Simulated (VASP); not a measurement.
# La2PBr2 in VASP: single point with LDA+U

Aim: the single point of La2PBr2 with LDA+U.

Everything below comes from runs of VASP 6.6.1. Logs are shortened: lines on timing, memory, paths and dates and some standing lists are left out, and cuts for length are marked.

### Step 1. The cell of the first run

The cell holds a slab with vacuum, 20 atoms: a = 4.270 Å, b = 4.270 Å, c = 52.622 Å, α = 90.00°, β = 90.00°, γ = 120.00°.

### Step 2. Single point, LDA+U

Contents of INCAR:

```
SYSTEM = La2PBr2
  ALGO = Normal
  EDIFF = 1E-6
  ENCUT = 520
  GGA = CA
  ISIF = 2
  ISMEAR = -1
  KPAR = 4
  LASPH = .True.
  LCHARG = .False.
  LDAU = .True.
  LDAUJ = 0 0 0
  LDAUL = -1 3 -1
  LDAUPRINT = 1
  LDAUTYPE = 2
  LDAUU = 0 6 0
  LMAXMIX = 6
  LREAL = Auto
  LWAVE = .False.
  NBANDS = 98
  NELM = 150
  PREC = Accurate
  SIGMA = 0.05
```

Contents of KPOINTS:

```
k-points
0
Gamma
  12 12 1
  0 0 0
```

Contents of POSCAR:

```
La2PBr2
1.0
    4.2695463962      0.0000000000      0.0000000000
   -2.1347731981      3.6975356418      0.0000000000
    0.0000000000      0.0000000000     52.6217963715
Br La P
8 8 4
Direct
    0.3333333333      0.6666666667      0.8286578408
    0.6666666667      0.3333333333      0.7004465086
    0.3333333333      0.6666666667      0.6519409859
    0.6666666667      0.3333333333      0.5243031211
    0.3333333333      0.6666666667      0.4756968789
    0.6666666667      0.3333333333      0.3480590141
    0.3333333333      0.6666666667      0.2995534914
    0.6666666667      0.3333333333      0.1713421592
    0.6666666667      0.3333333333      0.7945434770
    0.3333333333      0.6666666667      0.7341010327
    0.6666666667      0.3333333333      0.6183040846
    0.3333333333      0.6666666667      0.5579304295
    0.6666666667      0.3333333333      0.4420695705
    0.3333333333      0.6666666667      0.3816959154
    0.6666666667      0.3333333333      0.2658989673
    0.3333333333      0.6666666667      0.2054565230
    0.0000000000      0.0000000000      0.7643213174
    0.0000000000      0.0000000000      0.5881215535
    0.0000000000      0.0000000000      0.4118784465
    0.0000000000      0.0000000000      0.2356786826
```

Potentials or basis: VASP PAW LDA potentials, release 64 (Br, La, P).

Started as:

```bash
cat potpaw_LDA.64/Br/POTCAR potpaw_LDA.64/La/POTCAR potpaw_LDA.64/P/POTCAR > POTCAR
mpirun -np 4 vasp_std > vasp.out
```

OUTCAR:

```text
SYSTEM = La2PBr2
   EDIFF = 1E-6
   ENCUT = 520
   GGA = CA
   ISIF = 2
   ISMEAR = -1
   LASPH = .True.
   LREAL = Auto
   NELM = 150
   PREC = Accurate

 ion  position               nearest neighbor table
   1  0.333  0.667  0.829-   9 3.05   9 3.05   9 3.05
   2  0.667  0.333  0.700-  10 3.04  10 3.04  10 3.04
   3  0.333  0.667  0.652-  11 3.03  11 3.03  11 3.03
   4  0.667  0.333  0.524-  12 3.03  12 3.03  12 3.03
   5  0.333  0.667  0.476-  13 3.03  13 3.03  13 3.03
   6  0.667  0.333  0.348-  14 3.03  14 3.03  14 3.03
   7  0.333  0.667  0.300-  15 3.04  15 3.04  15 3.04
   8  0.667  0.333  0.171-  16 3.05  16 3.05  16 3.05
   9  0.667  0.333  0.795-  17 2.93  17 2.93  17 2.93   1 3.05   1 3.05   1 3.05
  10  0.333  0.667  0.734-  17 2.93  17 2.93  17 2.93   2 3.04   2 3.04   2 3.04
  11  0.667  0.333  0.618-  18 2.93  18 2.93  18 2.93   3 3.03   3 3.03   3 3.03
  12  0.333  0.667  0.558-  18 2.93  18 2.93  18 2.93   4 3.03   4 3.03   4 3.03
  13  0.667  0.333  0.442-  19 2.93  19 2.93  19 2.93   5 3.03   5 3.03   5 3.03
  14  0.333  0.667  0.382-  19 2.93  19 2.93  19 2.93   6 3.03   6 3.03   6 3.03
  15  0.667  0.333  0.266-  20 2.93  20 2.93  20 2.93   7 3.04   7 3.04   7 3.04
  16  0.333  0.667  0.205-  20 2.93  20 2.93  20 2.93   8 3.05   8 3.05   8 3.05
  17  0.000  0.000  0.764-  10 2.93  10 2.93  10 2.93   9 2.93   9 2.93   9 2.93
  18  0.000  0.000  0.588-  11 2.93  11 2.93  11 2.93  12 2.93  12 2.93  12 2.93
  19  0.000  0.000  0.412-  14 2.93  14 2.93  14 2.93  13 2.93  13 2.93  13 2.93
  20  0.000  0.000  0.236-  15 2.93  15 2.93  15 2.93  16 2.93  16 2.93  16 2.93

  LATTYP: Found a hexagonal cell.
 ALAT       =     4.2695463962
 C/A-ratio  =    12.3249149882

  Lattice vectors:

 A1 = (   4.2695463962,   0.0000000000,   0.0000000000)
 A2 = (  -2.1347731981,   3.6975356418,   0.0000000000)
 A3 = (   0.0000000000,   0.0000000000,  52.6217963715)

Analysis of symmetry for initial positions (statically):
=====================================================================
 Subroutine PRICEL returns:
 Original cell was already a primitive cell.

 Routine SETGRP: Setting up the symmetry group for a
 hexagonal supercell.

 Subroutine GETGRP returns: Found 12 space group operations
 (whereof 12 operations were pure point group operations)
 out of a pool of 24 trial point group operations.

[... 507 lines left out ...]
  o =  0.0082  v = -0.0000 -0.9133 -0.0000  0.0000 -0.4073 -0.0001 -0.0000  0.0000  0.0000  0.0000  0.0000  0.0000  0.0000  0.0000      0.0000  0.0000  0.0000  0.0000  0.0000  0.0000  0.0000  0.0000  0.0000  0.0000  0.0000  0.0000  0.0000  0.0000
  o =  0.0082  v =  0.0000  0.0000  0.0000  0.0000  0.0000  0.0000  0.0000 -0.0000 -0.9133 -0.0000  0.0000 -0.4073 -0.0001 -0.0000      0.0000  0.0000  0.0000  0.0000  0.0000  0.0000  0.0000  0.0000  0.0000  0.0000  0.0000  0.0000  0.0000  0.0000
  o =  0.0082  v =  0.0000 -0.0001  0.4073 -0.0000 -0.0000  0.9133 -0.0000  0.0000  0.0000  0.0000  0.0000  0.0000  0.0000  0.0000      0.0000  0.0000  0.0000  0.0000  0.0000  0.0000  0.0000  0.0000  0.0000  0.0000  0.0000  0.0000  0.0000  0.0000
  o =  0.0082  v =  0.0000  0.0000  0.0000  0.0000  0.0000  0.0000  0.0000  0.0000 -0.0001  0.4073 -0.0000 -0.0000  0.9133 -0.0000      0.0000  0.0000  0.0000  0.0000  0.0000  0.0000  0.0000  0.0000  0.0000  0.0000  0.0000  0.0000  0.0000  0.0000
  o =  0.0088  v =  0.7466  0.0000 -0.0000 -0.6653  0.0000 -0.0000 -0.0000  0.0000  0.0000  0.0000  0.0000  0.0000  0.0000  0.0000      0.0000  0.0000  0.0000  0.0000  0.0000  0.0000  0.0000  0.0000  0.0000  0.0000  0.0000  0.0000  0.0000  0.0000
  o =  0.0088  v =  0.0000  0.0000  0.0000  0.0000  0.0000  0.0000  0.0000  0.7466  0.0000 -0.0000 -0.6653  0.0000 -0.0000 -0.0000      0.0000  0.0000  0.0000  0.0000  0.0000  0.0000  0.0000  0.0000  0.0000  0.0000  0.0000  0.0000  0.0000  0.0000

 number of electron     163.9999989 magnetization

 Free energy of the ion-electron system (eV)
  ---------------------------------------------------
  ext. energy  EPLUGINS =         0.00000000
  ---------------------------------------------------
  free energy    TOTEN  =      -119.51430808 eV

  energy without entropy =     -119.46035944  energy(sigma->0) =     -119.48733376

 E-fermi :   2.9951     XC(G=0):  -6.9294

 val. band max:        2.9477284971   @ k =   0.4167   0.1667   0.0000
 cond. band min:       3.0007186030   @ k =   0.3333   0.1667   0.0000
 fundamental gap:      0.0529901059
 Fermi energy:         2.9950880571

 k-point     1 :       0.0000    0.0000    0.0000
  band No.  band energies     occupation
      1     -30.1693      2.00000
      2     -30.1693      2.00000
      3     -30.1661      2.00000
      4     -30.1661      2.00000
      5     -30.1211      2.00000
      6     -30.1211      2.00000
[... 1832 lines left out ...]
     93       5.6487      0.00000
     94       5.6488      0.00000
 [bands above 94 left out]

------------------------ aborting loop because EDIFF is reached ----------------------------------------

  FORCE on cell =-STRESS in cart. coord.  units (eV):
  Direction    XX          YY          ZZ          XY          YZ          ZX
  --------------------------------------------------------------------------------------
  -------------------------------------------------------------------------------------
  Total       -2.5814076     -2.5814076      5.1174642     -0.0000000      0.0000000      0.0000000
  in kB       -4.9786018     -4.9786018      9.8697378     -0.0000000      0.0000000      0.0000000
  external PRESSURE =      -0.0291553 kB  Pullay stress =       0.0000000 kB

 VOLUME and BASIS-vectors are now :
 -----------------------------------------------------------------------------
  energy-cutoff  :      520.00
  volume of cell :      830.73
      direct lattice vectors                 reciprocal lattice vectors
     4.269546396  0.000000000  0.000000000     0.234216918  0.135225201  0.000000000
    -2.134773198  3.697535642  0.000000000     0.000000000  0.270450402  0.000000000
     0.000000000  0.000000000 52.621796371     0.000000000  0.000000000  0.019003532

 POSITION                                       TOTAL-FORCE (eV/Angst)
 -----------------------------------------------------------------------------------
     -0.00000      2.46502     43.60546        -0.000000      0.000000      0.059345
      2.13477      1.23251     36.85875        -0.000000     -0.000000      0.021009
     -0.00000      2.46502     34.30631        -0.000000      0.000000     -0.029489
      2.13477      1.23251     27.58977         0.000000      0.000000      0.018192
     -0.00000      2.46502     25.03202         0.000000     -0.000000     -0.018192
      2.13477      1.23251     18.31549         0.000000     -0.000000      0.029489
[... 12 lines left out ...]
      0.00000      0.00000     21.67378        -0.000000      0.000000      0.004529
      0.00000      0.00000     12.40184        -0.000000      0.000000     -0.014795
 -----------------------------------------------------------------------------------
    total drift:                               -0.000000      0.000000     -0.000000

  FREE ENERGIE OF THE ION-ELECTRON SYSTEM (eV)
  ---------------------------------------------------
  free  energy   TOTEN  =      -119.5143080845 eV

  energy  without entropy=     -119.4603594434  energy(sigma->0) =     -119.48733376
```

OSZICAR:

```text
N       E                     dE             d eps       ncg     rms          rms(c)
DAV:   1     0.245240537356E+04    0.24524E+04   -0.56292E+04  3804   0.186E+03
DAV:   2     0.823802973055E+03   -0.16286E+04   -0.15815E+04  4852   0.442E+02
DAV:   3     0.534652834149E+02   -0.77034E+03   -0.75792E+03  6260   0.300E+02
[... 23 lines left out ...]
DAV:  27    -0.119514270610E+03   -0.90611E-05   -0.26495E-06  3184   0.119E-02    0.253E-02
DAV:  28    -0.119514275128E+03   -0.45188E-05   -0.15677E-06  2432   0.938E-03    0.258E-02
DAV:  29    -0.119514302967E+03   -0.27838E-04   -0.95037E-06  3832   0.101E-02    0.181E-02
DAV:  30    -0.119514307708E+03   -0.47409E-05   -0.15688E-06  2704   0.712E-03    0.144E-02
DAV:  31    -0.119514308084E+03   -0.37685E-06   -0.99699E-07  2432   0.912E-03
   1 F= -.11951431E+03 E0= -.11948733E+03  d E =-.539486E-01
```

stdout:

```text
POSCAR found type information on POSCAR BrLaP
 POSCAR found :  3 types and      20 ions
 scaLAPACK will be used
 LDA part: xc-table for (Slater(with rela. corr.)+CA(PZ))
 , standard interpolation
 -----------------------------------------------------------------------------
|                                                                             |
|           W    W    AA    RRRRR   N    N  II  N    N   GGGG   !!!           |
|           W    W   A  A   R    R  NN   N  II  NN   N  G    G  !!!           |
|           W    W  A    A  R    R  N N  N  II  N N  N  G       !!!           |
|           W WW W  AAAAAA  RRRRR   N  N N  II  N  N N  G  GGG   !            |
|           WW  WW  A    A  R   R   N   NN  II  N   NN  G    G                |
|           W    W  A    A  R    R  N    N  II  N    N   GGGG   !!!           |
|                                                                             |
|     One of the lattice vectors is very long (>50 A), but AMIN is rather     |
|     large. This can spoil convergence since charge sloshing might occur     |
|     along the long lattice vector. If problems with convergence are         |
|     observed, try to decrease AMIN to a smaller value (e.g. 0.01).          |
|     Note: This warning only applies if the self-consistency cycle is        |
|     used.                                                                   |
|                                                                             |
 -----------------------------------------------------------------------------

 POSCAR, INCAR and KPOINTS ok, starting setup
 FFT: planning ... GRIDC
 FFT: planning ... GRID_SOFT
 FFT: planning ... GRID
 WAVECAR not read
 entering main loop
```

Run time: 15 min. Hardware: 4 MPI ranks of Intel Xeon 6975P-C (Granite Rapids), shared host; peak memory 1.2 GiB.

Results:

- Free energy: -119.5143 eV
- Largest force: 0.069 eV/Å
- Band gap on the k mesh: zero (bands 82 and 83 overlap by 1.86 eV)

Forces on the atoms (eV/Å):
```
Br   0.000  0.000  0.059
Br   0.000  0.000  0.021
Br   0.000  0.000 -0.029
Br   0.000  0.000  0.018
Br   0.000  0.000 -0.018
Br   0.000  0.000  0.029
Br   0.000  0.000 -0.021
Br   0.000  0.000 -0.059
La   0.000  0.000  0.069
La   0.000  0.000  0.012
La   0.000  0.000  0.004
La   0.000  0.000  0.005
La   0.000  0.000 -0.005
La   0.000  0.000 -0.004
La   0.000  0.000 -0.012
La   0.000  0.000 -0.069
P    0.000  0.000  0.015
P    0.000  0.000 -0.005
P    0.000  0.000  0.005
P    0.000  0.000 -0.015
```

Levels at points of the mesh, in eV from the Fermi level:
| k point | band 76 | band 77 | band 78 | band 79 | band 80 | band 81 | band 82 | band 83 | band 84 | band 85 |
| --- | --- | --- | --- | --- | --- | --- | --- | --- | --- | --- |
| (0.00, 0.00, 0.00) | -2.05 | -2.02 | -2.02 | -2.00 | -2.00 | 0.61 | 0.61 | 0.63 | 0.63 | 0.65 |
| (0.50, 0.00, 0.00) | -2.13 | -2.09 | -2.06 | -2.04 | -2.02 | -0.91 | -0.82 | -0.72 | -0.64 | 1.64 |

Eigenvalues of the final occupation matrices:
| site | spin | trace | eigenvalues |
| --- | --- | --- | --- |
| site 9 f | 1 | 0.04 | 0.00 0.00 0.00 0.00 0.01 0.01 0.01 |
| site 9 f | 2 | 0.04 | 0.00 0.00 0.00 0.00 0.01 0.01 0.01 |
| site 10 f | 1 | 0.04 | 0.00 0.00 0.00 0.00 0.01 0.01 0.01 |
| site 10 f | 2 | 0.04 | 0.00 0.00 0.00 0.00 0.01 0.01 0.01 |
| site 11 f | 1 | 0.04 | 0.00 0.00 0.00 0.00 0.01 0.01 0.01 |
| site 11 f | 2 | 0.04 | 0.00 0.00 0.00 0.00 0.01 0.01 0.01 |
| site 12 f | 1 | 0.04 | 0.00 0.00 0.00 0.00 0.01 0.01 0.01 |
| site 12 f | 2 | 0.04 | 0.00 0.00 0.00 0.00 0.01 0.01 0.01 |
| site 13 f | 1 | 0.04 | 0.00 0.00 0.00 0.00 0.01 0.01 0.01 |
| site 13 f | 2 | 0.04 | 0.00 0.00 0.00 0.00 0.01 0.01 0.01 |
| site 14 f | 1 | 0.04 | 0.00 0.00 0.00 0.00 0.01 0.01 0.01 |
| site 14 f | 2 | 0.04 | 0.00 0.00 0.00 0.00 0.01 0.01 0.01 |

Caveat: there is no dipole correction, which matters where the two faces differ; spin-orbit coupling is left out, which moves the levels of the heavy elements; U without spin polarisation on a metal has little footing.

The gap in the log of VASP goes by the Fermi energy; the results here count the filled bands.